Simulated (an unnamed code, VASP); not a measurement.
# Mn3Si: VASP beside the unnamed code, part 3 of 3

Aim: how closely do two programs agree when they are given the same cell, functional and k mesh?  The cell comes out of the VASP series on this material, whose earlier steps may have relaxed, scaled or displaced it; both programs get it as it stands.

VASP 6.6.1 and the unnamed code.

So far. Step 4 (Comparison): The walks stopped with -0.03 GPa left in the unnamed code and 0.02 GPa in VASP; each walk ends within a tolerance, so the volume difference is uncertain by about these residues over the bulk modulus, most in soft cells.

### 5. VASP: relaxation of cell and atoms, PBEsol with D3(BJ)

Level of this step: PBEsol with D3(BJ), spin-polarised from a ferrimagnetic start; plane waves and PAW (Mn_pv, Si) (VASP).

The relaxed volume is the usual yardstick between codes: its relative difference is about their pressure difference at one cell divided by the bulk modulus. The cell compared in this pair holds 42.01 Å³, against 43.09 Å³ for the pair before.

File INCAR:

```
SYSTEM = Mn3Si
PREC = Accurate
ENCUT = 450
EDIFF = 1E-06
NELM = 100
ISMEAR = 1
SIGMA = 0.15
LREAL = .FALSE.
ALGO = Normal
GGA = PS
IVDW = 12
NBANDS = 29
ISPIN = 2
MAGMOM = 4 -4 4 0
LMAXMIX = 4
LORBIT = 11
LWAVE = .FALSE.
LCHARG = .FALSE.
KPAR = 4
IBRION = 2
NSW = 50
ISIF = 3
EDIFFG = -0.004
```

File POSCAR:

```
Mn3Si
1.0
    0.0000000000      2.7590719059      2.7590719059
    2.7590719059      0.0000000000      2.7590719059
    2.7590719059      2.7590719059      0.0000000000
Mn Si
3 1
Direct
    0.7500000000      0.7500000000      0.7500000000
    0.2500000000      0.2500000000      0.2500000000
    0.5000000000      0.5000000000      0.5000000000
    0.0000000000      0.0000000000      0.0000000000
```

File KPOINTS:

```
Automatic mesh
0
Gamma
12 12 12
0 0 0
```

PAW data sets: Mn_pv and Si (PBE family, release 64).

Launch:

```console
mpirun -np 4 vasp_std
```

Numbers of over 12 decimals in the logs are rounded to 6 here.

Output:

```text
[banner, memory and clock lines left out]
running    4 mpi-ranks, on    1 nodes
[...]
[... a notice as in an earlier step ...]

 LDA part: xc-table for (Slater+PW92), standard interpolation
 POSCAR, INCAR and KPOINTS ok, starting setup
[...]
entering main loop
       N       E                     dE             d eps       ncg     rms          rms(c)
DAV:   1     0.464164316016E+03    0.46416E+03   -0.22383E+04  8496   0.176E+03
DAV:   2    -0.110432501786E+02   -0.47521E+03   -0.46000E+03  8372   0.517E+02
DAV:   3    -0.376291807659E+02   -0.26586E+02   -0.25696E+02  9026   0.139E+02
DAV:   4    -0.381817883461E+02   -0.55261E+00   -0.55015E+00  9414   0.201E+01
[...]
DAV:  20    -0.363097286608E+02   -0.20593E-04   -0.77367E-04  9936   0.260E-01    0.484E-02
DAV:  21    -0.363097495429E+02   -0.20882E-04   -0.90193E-05  9705   0.863E-02    0.142E-02
DAV:  22    -0.363097489247E+02    0.61813E-06   -0.31657E-06  6106   0.221E-02
   1 F= -.37914037E+02 E0= -.37913870E+02  d E =-.379140E+02  mag=     1.1165
[...]
2 F= -.37913801E+02 E0= -.37913618E+02  d E =0.235699E-03  mag=     1.1319
 trial-energy change:    0.000236  1 .order    0.000170   -0.000974    0.001314
 step:   0.3849(harm=  0.4258)  dis= 0.00000  next Energy=   -37.914221 (dE=-0.184E-03)
[...]
N       E                     dE             d eps       ncg     rms          rms(c)
DAV:   1    -0.363185704259E+02   -0.18670E-01   -0.18945E-01  8525   0.512E+00    0.105E+00
DAV:   2    -0.363085917703E+02    0.99787E-02   -0.10627E-01  8750   0.319E+00    0.583E-01
DAV:   3    -0.363068118837E+02    0.17799E-02   -0.10829E-02  8627   0.111E+00    0.394E-01
DAV:   4    -0.363065620271E+02    0.24986E-03   -0.38349E-03  9230   0.662E-01    0.222E-01
DAV:   5    -0.363062783465E+02    0.28368E-03   -0.87438E-04  9845   0.300E-01    0.799E-02
DAV:   6    -0.363062385586E+02    0.39788E-04   -0.14368E-04  8787   0.806E-02    0.190E-02
DAV:   7    -0.363062383975E+02    0.16114E-06   -0.11418E-05  8539   0.389E-02    0.169E-02
DAV:   8    -0.363062393368E+02   -0.93931E-06   -0.15471E-05  9034   0.620E-02    0.181E-02
DAV:   9    -0.363062390532E+02    0.28352E-06   -0.63261E-06  7751   0.384E-02
   3 F= -.37914218E+02 E0= -.37914050E+02  d E =-.180964E-03  mag=     1.1218
[...]
reached required accuracy - stopping structural energy minimisation
```

Parts of OUTCAR (step 5):

```text
 Edisp (eV)   -1.61390

 Edisp (eV)   -1.60798

  Total      -0.00380    -0.00380    -0.00380     0.00000     0.00000    -0.00000
  in kB      -0.14523    -0.14523    -0.14523     0.00000     0.00000    -0.00000
  external pressure =       -0.15 kB  Pullay stress =        0.00 kB

 POSITION                                       TOTAL-FORCE (eV/Angst)
 -----------------------------------------------------------------------------------
      4.13545      4.13545      4.13545         0.000000      0.000000      0.000000
      1.37848      1.37848      1.37848         0.000000      0.000000     -0.000000
      2.75697      2.75697      2.75697        -0.000000     -0.000000     -0.000000
      0.00000      0.00000      0.00000        -0.000000     -0.000000     -0.000000
 -----------------------------------------------------------------------------------
    total drift:                               -0.000000     -0.000000     -0.000000

  FREE ENERGIE OF THE ION-ELECTRON SYSTEM (eV)
  ---------------------------------------------------
  free  energy   TOTEN  =       -37.9142180585 eV

  energy  without entropy=      -37.9137137520  energy(sigma->0) =      -37.91404996

 magnetization (x)
# of ion       s       p       d       tot
------------------------------------------
    1       -0.005  -0.013  -0.495  -0.513
    2       -0.005  -0.013  -0.495  -0.513
    3        0.017   0.022   2.046   2.085
    4        0.019   0.014   0.000   0.033
--------------------------------------------------
tot          0.027   0.009   1.055   1.091

[... 2 parts as in an earlier step ...]

[... 2 further parts left out ...]
[key lines of the parts left out:]
E-fermi :  11.6289
```

Dispersion corrections of this kind ignore metallic screening and tend to overbind metals.

### 6. The unnamed code: relaxation of cell and atoms, PBEsol with D3(BJ)

The same cell, functional, mesh and smearing now go to the unnamed code, which takes its cutoff from its data sets.

The cell comes out of the VASP series on this material, whose earlier steps may have relaxed, scaled or displaced it; both programs get it as it stands.

File input.yaml:

```yaml
crystal:
  lattice:
    - [0.0, 2.7590719059, 2.7590719059]
    - [2.7590719059, 0.0, 2.7590719059]
    - [2.7590719059, 2.7590719059, 0.0]
  atoms:
    - { symbol: Mn, position: [0.75, 0.75, 0.75], spin: 4.0 }
    - { symbol: Mn, position: [0.25, 0.25, 0.25], spin: -4.0 }
    - { symbol: Mn, position: [0.5, 0.5, 0.5], spin: 4.0 }
    - { symbol: Si, position: [0.0, 0.0, 0.0] }
hamiltonian:
  xc: pbesol
  pseudopotentials: { kind: paw }
  dispersion: d3bj
magnetization:
  spin_polarized: true
kpoints:
  mp_grid: { grid: [12, 12, 12] }
scf:
  occupations: { method: methfessel_paxton, width: 0.15 }
relax:
  f_tol: 0.01
  max_steps: 60
  cell: { stress_tol: 0.05 }
output:
  forces: true
  stress: true
```

Launch:

```console
dft run input.yaml --threads 4 --pin off --max-ram 9216MiB --backend cpu --events-out ev --progress --plain --runs-dir out
```

Output:

```text
[...]
Crystal: 4 atoms, lattice volume = 42.007 Å³
Basis set: ecut = 420 eV, 869 PW (Γ), exchange–correlation on 54×54×54 points (8 copies of the dense FFT grid, shifted against one another)
Bands: 37, of which v1, the nominal top of the filled ones, is band 25 counted from 1 (24 counted from 0)
Symmetry: 24 space group operations
[...]
--- Relaxed structure (3 steps of the walk, 3 accepted, 1 SCFs on fresh bases) ---
[...]
cell:  # Å, volume = 41.9847 Å³
    - [0, 2.758589, 2.758589]
    - [2.758589, 0, 2.758589]
    - [2.758589, 2.758589, 0]
  atoms:
    - { symbol: Mn, position: [0.750000, 0.750000, 0.750000] }
    - { symbol: Mn, position: [0.25, 0.25, 0.25] }
    - { symbol: Mn, position: [0.5, 0.5, 0.5] }
    - { symbol: Si, position: [0, 0, 0] }
[key lines of the parts left out:]
SCF converged after 8 iterations
Magnetization: 1.1210 μB (25.0605 up, 23.9395 down)
Free energy (F): -12230.840951 eV
Fermi energy:    19.335759 eV
P = ⅓ Tr σ = -0.0009 GPa (-0.009 kbar)
```

It took 34 s on 4 threads of Arm Neoverse V1, shared host; peak memory 0.54 GiB; 2.2 min of CPU time.

### 7. Differences

The two programs side by side:

| quantity | unnamed code | VASP | difference |
| --- | --- | --- | --- |
| volume (Å³) | 41.98 | 41.91 | +0.18 % |
| edge a after relaxation, in the typed setting (Å) | 3.901 | 3.899 | +0.06 % |
| total moment (μB) | 1.12 | 1.12 | 0.00 |
| moment on Mn3 (μB) | 2.01 | 2.08 | -0.08 |
| moment on Mn1 (μB) | -0.48 | -0.51 | +0.03 |
| moment on Mn2 (μB) | -0.48 | -0.51 | +0.03 |

The walks stopped with 0.00 GPa left in the unnamed code and -0.01 GPa in VASP; each walk ends within a tolerance, so the volume difference is uncertain by about these residues over the bulk modulus, most in soft cells.

### 8. What came out

| Property | Result |
| --- | --- |
| difference in volume (relaxation of cell and atoms, PBEsol) | 0.21 % |
| difference in volume (relaxation of cell and atoms, PBEsol with D3(BJ)) | 0.18 % |

What this shows: The difference in volume is 0.21 % (relaxation of cell and atoms, PBEsol), within the 1.2 % picked in this series as the mark of a large difference, as far as the stopping tolerances let one tell. How closely two codes agree says nothing of how well the functional describes the real material.

[Lines on the potential files, build, host, timing and source positions are cut from VASP's logs without a mark.]

[Logs are printed without paths, hosts, clocks, repeated set-up lines and the standing remarks that a program may print on its own settings, such as how far it seeks lower states.]

[Hosts, paths, dates, database ids (printed as entryN), source tags and the programs' standing remarks are cut or masked in the printed files.]
